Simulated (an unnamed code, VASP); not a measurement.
# Cross-check of KCdF3 (Pm-3m) between VASP and the unnamed code, part 2 of 2

Wanted: the spread between two codes on one cell, functional and k mesh. The cell is taken from a series of runs on this material, whose earlier steps may have relaxed, scaled, displaced or heated it; both programs get it as it stands.

VASP 6.6.1 and the unnamed code.

So far. Step 2 (VASP: single point, HSE06): The run ends at a pressure of 1.88 GPa.

## Step 3: unnamed code: single point, HSE06

Level of this step: the unnamed code beside VASP: Kohn-Sham DFT, plane waves, HSE06 (unnamed code).

The unnamed code runs on its PAW soft_1 files.

The same cell, functional, mesh and smearing now go to the unnamed code.

The input, input.yaml:

```yaml
crystal:
  lattice:
    - [4.3848825886, 0.0, 0.0]
    - [0.0, 4.3848825886, 0.0]
    - [0.0, 0.0, 4.3848825886]
  atoms:
    - { symbol: K, position: [0.0, 0.0, 0.0] }
    - { symbol: Cd, position: [0.5, 0.5, 0.5] }
    - { symbol: F, position: [0.0, 0.5, 0.5] }
    - { symbol: F, position: [0.5, 0.0, 0.5] }
    - { symbol: F, position: [0.5, 0.5, 0.0] }
basis:
  ecutwfc: 420
  xc_grid: 2
hamiltonian:
  xc: hse06
  pseudopotentials: { kind: paw, paw: { folder: soft_1 } }
kpoints:
  mp_grid: { grid: [4, 4, 4] }
scf:
  occupations: { method: fermi_dirac, width: 0.01 }
  max_iter: 150
output:
  forces: true
  stress: true
checkpoint:
  write: "../hse06.run"
  compress: false
  write_wavefunctions: false
  write_every: 100000
```

On the command line:

```
$ dft run input.yaml --threads 4 --pin off --max-ram 15073MiB --backend cpu --events-out ev --progress --plain --runs-dir out
```

Numbers of over 12 decimals in the logs are rounded to 6 here.

The program printed:

```text
Warning: output.stress: scf.convergence.dr2_threshold = 1e-7 eV (the SCF's general default) is looser than the 5e-10 eV advised for a printed stress (1e-10 eV for each atom of the cell: 5). What an SCF threshold leaves in a stress goes as its square root, and in the free energy as the threshold itself, and one threshold admits the most on a small cell: [figures from the program's tests cut] Set scf.convergence.dr2_threshold to 5e-10 eV or tighter. The threshold is an SCF's pass mark: one that does not reach it within its budget of iterations ends unconverged, or closes short of it on a stop that the run arms, and scf.convergence.dr2_threshold's page says what that costs each kind of run
Warning: output.stress: scf.exx.energy_threshold = 1e-6 eV is looser than the 5e-8 eV advised for a stress under a hybrid functional (1e-8 eV for each atom of the cell: 5). Every SCF of the exchange loop can meet its threshold on dr2 while the loop round them stops early: no threshold on dr2 bounds what that leaves in the stress. Set scf.exx.energy_threshold to 5e-8 eV or tighter. The threshold is the loop's pass mark: a loop that does not reach it within its budget of cycles ends unconverged, and scf.exx.energy_threshold's page has the law
Engine: dft, aarch64-unknown-linux-gnu
Pseudopotentials: kind: paw
Pseudopotential: K, paw, valence charge 9, recommended cutoff 420 eV (normal), soft_1/K.paw
Pseudopotential: Cd, paw, valence charge 20, recommended cutoff 420 eV (normal), soft_1/Cd.paw
Pseudopotential: F, paw, valence charge 7, recommended cutoff 420 eV (normal), soft_1/F.paw
Functional definition: HSE06
  parameter a = 0.25
  parameter omega = 0.11/bohr
  exchange = pbe_x - a*pbe_x_sr(omega) + a*exact_x_sr(omega)
  correlation = pbe_c
Crystal: 5 atoms, lattice volume = 84.309 Å³
Basis set: ecut = 420 eV, 1647 PW (Γ), exchange–correlation on 60×60×60 points (8 copies of the dense FFT grid, shifted against one another)
Bands: 30, of which v1, the nominal top of the filled ones, is band 25 counted from 1 (24 counted from 0)
Symmetry: 48 space group operations
Space group: Pm-3m (ITA 221), of the structure as read, at distance tolerance 4.4e-5 Å
k-points: 10 of 64
Non-local potential: K, projectors of the file, l = 0: 3, l = 1: 2, l = 2: 2
Non-local potential: Cd, projectors of the file, l = 0: 3, l = 1: 2, l = 2: 2, l = 3: 1
Non-local potential: F, projectors of the file, l = 0: 2, l = 1: 2, l = 2: 1
PAW form: soft (Blöchl's): semilocal exchange-correlation on the pseudo side does not see the compensation charge
PAW frozen core: K, regenerated for the run's functional, and the local potential with it (the file was generated under x = pbe(κ = 0.804, μ = 0.219515), c = pbe(β = 0.066725))
PAW frozen core: Cd, regenerated for the run's functional, and the local potential with it (the file was generated under x = pbe(κ = 0.804, μ = 0.219515), c = pbe(β = 0.066725))
PAW frozen core: F, regenerated for the run's functional, and the local potential with it (the file was generated under x = pbe(κ = 0.804, μ = 0.219515), c = pbe(β = 0.066725))
PAW one-centre angular grid: K, 110 points (default); XC on 64 Gauss nodes
PAW one-centre angular grid: Cd, 590 points (default); XC on 64 Gauss nodes
PAW one-centre angular grid: F, 110 points (default); XC on 64 Gauss nodes
Initial density: superposition of atomic densities (chi_scale 0.1, normalization cell, long waves kept (reshape's long-wave potential 0.00 eV rms))
Initial wavefunctions: pseudopotential atomic-orbital guess
Functional: x = pbe(κ = 0.804, μ = 0.219515), c = pbe(β = 0.066725), warm-up for x = pbe(κ = 0.804, μ = 0.219515) + 0.25 (exact − pbe) at short range (hse, ω = 0.207870 Å⁻¹), c = pbe(β = 0.066725); HSE06 as pw.x's `hse` composes it (authors' and Libxc's form: `xc: wpbeh`)
SCF iter   1: F=—  HF=-12229.670803 eV  |F-HF|=—  |Δ(HF+E_count)|=         —  Δρ=1.95e-1  dr2=2.72e1  ethr=1.00e-1  ⟨swp⟩=6.9  Hψ=986  notcnv=0
preconditioner: auto → none  [insulator: Δε(μ)=0.931 eV  Ē_g=15.100 eV  σ=0.010 eV  W_gap=1.00  n_scr=26 (ndim 8)  ℏωp=25.6 eV  f_vac=0.069  D(μ)=0.00/eV (n_scr^D=0)]
SCF iter   2: F=—  HF=-12223.947682 eV  |F-HF|=—  |Δ(HF+E_count)|=    5.72e0  Δρ=1.36e-1  dr2=9.49e0  ethr=5.45e-2  ⟨swp⟩=4.8  Hψ=924  notcnv=0
iter 3 solved again at ethr=3.65e-4 eV; its pass at ethr=1.90e-2 eV (dr2=1.82e-1 eV) is discarded
SCF iter   3: F=—  HF=-12221.142640 eV  |F-HF|=—  |Δ(HF+E_count)|=    2.81e0  Δρ=1.84e-2  dr2=1.88e-1  ethr=3.65e-4  ⟨swp⟩=4.8  Hψ=1474  notcnv=0  defer=16
SCF iter   4: F=—  HF=-12221.160012 eV  |F-HF|=—  |Δ(HF+E_count)|=   1.74e-2  Δρ=5.70e-3  dr2=1.23e-2  ethr=3.65e-4  ⟨swp⟩=4.3  Hψ=810  notcnv=0  defer=2
SCF iter   5: F=—  HF=-12221.166847 eV  |F-HF|=—  |Δ(HF+E_count)|=   6.83e-3  Δρ=2.33e-3  dr2=3.54e-3  ethr=2.46e-5  ⟨swp⟩=5.4  Hψ=912  notcnv=0  defer=4
SCF iter   6: F=-12221.166030 eV  HF=-12221.166093 eV  |F-HF|=6.30e-5  |Δ(HF+E_count)|=   7.53e-4  Δρ=3.98e-4  dr2=1.42e-4  ethr=7.08e-6  ⟨swp⟩=4.4  Hψ=767  notcnv=0
SCF 1 stopped early in 6 iterations: F = -12221.166030 eV  dr2 = 1.42e-4
  greatest PAW one-centre occupation: 1.000 electrons in one spin orbital (limit 2), on the Cd atom at site 1 (counted from 0), in its partial waves of l = 1
Initial density: handed on by an earlier stage of this run
Initial wavefunctions: those handed on with the density
Functional: x = pbe(κ = 0.804, μ = 0.219515) + 0.25 (exact − pbe) at short range (hse, ω = 0.207870 Å⁻¹), c = pbe(β = 0.066725); HSE06 as pw.x's `hse` composes it (authors' and Libxc's form: `xc: wpbeh`)
Exchange kernel: α = 0.2500, screened, ω = 0.2079 Å⁻¹, Wigner–Seitz truncation, v(0) = 1041.1767 eV·Å³, q-mesh 4×4×4, nearest image of the exchange supercell L = 17.54 Å, pair-density grid 24×24×24, without the augmentation charges, whose exchange is taken in its separable form by FFT convolution over the k-point mesh (sized by the pseudopotential files, 30×30×30 at the most), smooth part of the exact exchange by density-matrix convolution
Frozen-core exchange: fock
SCF iter   1: F=—  HF=-12225.304340 eV  |F-HF|=—  |Δ(HF+E_count)|=         —  Δρ=9.66e-3  dr2=8.37e-2  ethr=2.83e-6  ⟨swp⟩=7.0  Hψ=1374  notcnv=0
preconditioner: auto → none  [insulator: Δε(μ)=5.193 eV  Ē_g=18.196 eV  σ=0.010 eV  W_gap=1.00  n_scr=26 (ndim 8)  ℏωp=25.6 eV  f_vac=0.161  D(μ)=0.00/eV (n_scr^D=0)]
SCF iter   2: F=—  HF=-12225.280424 eV  |F-HF|=—  |Δ(HF+E_count)|=   2.39e-2  Δρ=3.42e-3  dr2=4.71e-3  ethr=2.83e-6  ⟨swp⟩=5.1  Hψ=1088  notcnv=0
SCF iter   3: F=—  HF=-12225.294334 eV  |F-HF|=—  |Δ(HF+E_count)|=   1.39e-2  Δρ=1.74e-3  dr2=2.34e-3  ethr=2.83e-6  ⟨swp⟩=4.3  Hψ=927  notcnv=0
SCF iter   4: F=—  HF=-12225.293581 eV  |F-HF|=—  |Δ(HF+E_count)|=   7.53e-4  Δρ=2.57e-4  dr2=5.62e-5  ethr=2.83e-6  ⟨swp⟩=3.6  Hψ=781  notcnv=0
SCF iter   5: F=—  HF=-12225.293763 eV  |F-HF|=—  |Δ(HF+E_count)|=   1.83e-4  Δρ=2.06e-4  dr2=2.21e-5  ethr=6.89e-8  ⟨swp⟩=3.9  Hψ=778  notcnv=0
SCF iter   6: F=-12225.293773 eV  HF=-12225.293757 eV  |F-HF|=1.56e-5  |Δ(HF+E_count)|=   5.92e-6  Δρ=3.35e-5  dr2=1.75e-6  ethr=4.21e-8  ⟨swp⟩=3.5  Hψ=725  notcnv=0
SCF 2 stopped early in 6 iterations: F = -12225.293773 eV  dr2 = 1.75e-6
  greatest PAW one-centre occupation: 1.001 electrons in one spin orbital (limit 2), on the Cd atom at site 1 (counted from 0), in its partial waves of l = 1
hybrid outer 1: dexx = +1.668e-2 eV, tail = 5.10e-5 eV
Exchange kernel: α = 0.2500, screened, ω = 0.2079 Å⁻¹, Wigner–Seitz truncation, v(0) = 1041.1767 eV·Å³, q-mesh 4×4×4, nearest image of the exchange supercell L = 17.54 Å, pair-density grid 24×24×24, without the augmentation charges, whose exchange is taken in its separable form by FFT convolution over the k-point mesh (sized by the pseudopotential files, 30×30×30 at the most), smooth part of the exact exchange by density-matrix convolution
Frozen-core exchange: fock
SCF iter   1: F=—  HF=-12225.294021 eV  |F-HF|=—  |Δ(HF+E_count)|=         —  Δρ=6.15e-5  dr2=1.09e-6  ethr=5.10e-7  ⟨swp⟩=4.5  Hψ=751  notcnv=0
preconditioner: auto → none  [insulator: Δε(μ)=5.103 eV  Ē_g=18.081 eV  σ=0.010 eV  W_gap=1.00  n_scr=26 (ndim 8)  ℏωp=25.6 eV  f_vac=0.185  D(μ)=0.00/eV (n_scr^D=0)]
SCF iter   2: F=—  HF=-12225.294021 eV  |F-HF|=—  |Δ(HF+E_count)|=   9.28e-8  Δρ=3.38e-5  dr2=4.84e-7  ethr=1.61e-9  ⟨swp⟩=4.0  Hψ=783  notcnv=0
SCF iter   3: F=—  HF=-12225.294022 eV  |F-HF|=—  |Δ(HF+E_count)|=   3.14e-7  Δρ=1.71e-5  dr2=1.97e-7  ethr=8.96e-10  ⟨swp⟩=4.1  Hψ=775  notcnv=0
SCF iter   4: F=-12225.294022 eV  HF=-12225.294022 eV  |F-HF|=2.91e-10  |Δ(HF+E_count)|=   6.67e-8  Δρ=1.33e-6  dr2=1.82e-9  ethr=3.82e-10  ⟨swp⟩=3.1  Hψ=709  notcnv=0
SCF 3 converged in 4 iterations: F = -12225.294022 eV  dr2 = 1.82e-9
  Residual-converged pass: ⟨swp⟩=2.9  Hψ=680  notcnv=0  max |occ|·‖R‖ = 2.3e-6 eV (tolerance 2.4e-6 eV)  dr2=1.80e-9  dr2_onsite=1.48e-10  max |Δocc| = 0.0e0
hybrid outer 2: dexx = +5.534e-7 eV, tail = 3.50e-8 eV, Δε = 4.53e-3 eV (about 1.38e-4 eV left of the loop's levels)
hybrid SCF converged: 2 outer / 10 inner (+6 warm-up), last move |dexx| = 5.53e-7 eV, tail = 3.50e-8 eV
Stability not checked: this state was not tested for a lower state beside it, because the functional holds exact exchange (a hybrid, or Hartree-Fock), whose exchange loop this test does not read (fock_operator; see scf.lower_state_search)
Free energy (F): -12225.294022 eV
Frozen-core exchange: fock
Harris-Foulkes:  -12225.294022 eV  (|F-HF|=2.91e-10)
Internal energy: -12225.294022 eV  (E = F + TS)
E sigma→0 (E₀):  -12225.294022 eV
Fermi energy:    5.205435 eV
--- Per-component energies (eV) ---
  E_band       = -814.981170
  E_kinetic    = 1294.968172
  E_local      = -6517.016780  (includes V_loc(G=0)·N_el)
  E_nonlocal   = 393.937006
  E_hartree    = 2807.386356
  E_xc         = -418.153874
  E_vxc        = -521.604866  (∫ρ·V_xc dr)
  E_exx        = -192.713219  (= α·E_x^exact, valence–valence)
  E_paw        = -5418.080553  (= ΣΔE_a)
  E_vpaw       = -694.614395  (= ΣTr[D̂ρ^β])
  E_aug_tail   = 0.002228  (compensation charges beyond the density's cutoff)
  E_ewald      = -4174.789635
  E_core_change = -0.833732  (= ΣΔE_core)
  E_smearing   = -0.000000  (= −TS)
  E_closure    = 0.000008  (closes the sum)
  Σ components = -12225.294022   (vs F -12225.294022, Δ=1.82e-12)
--- Forces (eV/Å), atoms counted from 1 ---
  atom   1  K     -0.00000000    -0.00000000    -0.00000000
  atom   2  Cd     0.00000000     0.00000000     0.00000000
  atom   3  F      0.00000000     0.00000000     0.00000000
  atom   4  F     -0.00000000    -0.00000000     0.00000000
  atom   5  F      0.00000000    -0.00000000    -0.00000000
  max |Σ_I F_I| component: 1.22e-28 eV/Å
--- Stress (GPa, compression-positive) ---
        1.275466      -0.000000       0.000000
        0.000000       1.275466      -0.000000
        0.000000       0.000000       1.275466
  P = ⅓ Tr σ = 1.2755 GPa (12.755 kbar)
--- Band table (eV; the first three rows and the last of 10) ---
  k-point 0: bands = [... 21 lower, 0.5493, 0.6751, 0.6751, 0.6751, 7.7448, 12.8602]
  k-point 1: bands = [... 21 lower, 0.5794, 0.7024, 0.7024, 0.7073, 8.7040, 12.6934]
  k-point 2: bands = [... 21 lower, 0.5836, 0.7630, 0.7630, 0.9405, 10.3624, 11.5022]
  k-point 9: bands = [... 21 lower, 0.9885, 0.9885, 2.6425, 2.6425, 12.4377, 12.4377]
  guard bands above this table: 3 of the run's 30 bands. The solve was not asked for them (output.publish_guard_bands: true or output.eigenvalues: true publishes all)
```

The job ended after 10 s (4 threads of Arm Neoverse V2, shared host; peak memory 1.4 GiB).

Reading the cycles: dr2 is the Hartree energy of the density residual (eV), the measure of convergence; HF is the Harris–Foulkes estimate of the energy, which meets the free energy F at convergence.

The run ends at a pressure of 1.28 GPa.

## Step 4: Differences

Known differences besides the potentials themselves: exact exchange at q = 0 is treated differently, which shows on coarse meshes; VASP keeps PBE cores, the unnamed code makes them for the functional; the data sets hold 50 valence electrons in the unnamed code (on its PAW soft_1 files) and 42 in VASP; the cutoff is 420 eV in the unnamed code and 520 eV in VASP; VASP takes a coarser grid for exact exchange (PRECFOCK = Fast). Total energies have different zeros and are not compared.

Compared:

| quantity | unnamed code | VASP | difference |
| --- | --- | --- | --- |
| pressure (GPa) | 1.28 | 1.88 | -0.60 |
| gap on the k mesh (eV) | 5.102 | 5.067 | +0.035 |

A gap on the mesh is an upper bound, since the band edges may lie between its points.

## Step 5: Summary of results

| Quantity | Value |
| --- | --- |
| difference in gap on the k mesh (single point, HSE06) | 0.035 eV |
| difference in pressure (single point, HSE06) | -0.60 GPa |

**Reading.** The difference in pressure is -0.60 GPa (single point, HSE06), within the 1 GPa picked in this series as the mark of a large difference. The data sets hold unlike numbers of valence electrons (50 in the unnamed code and 42 in VASP), so part of the differences may come from the potentials. How closely two codes agree says nothing of how well the functional describes the real material.

[Lines on the potential files, build, host, timing and source positions are cut from VASP's logs without a mark.]

[Logs are printed without paths, hosts, clocks, repeated set-up lines and the standing remarks that a program may print on its own settings, such as how far it seeks lower states.]

[Hosts, paths, dates, database ids (printed as entryN), source tags and the programs' standing remarks are cut or masked in the printed files.]

[VASP runs that did not converge can be left out without a line of their own.]
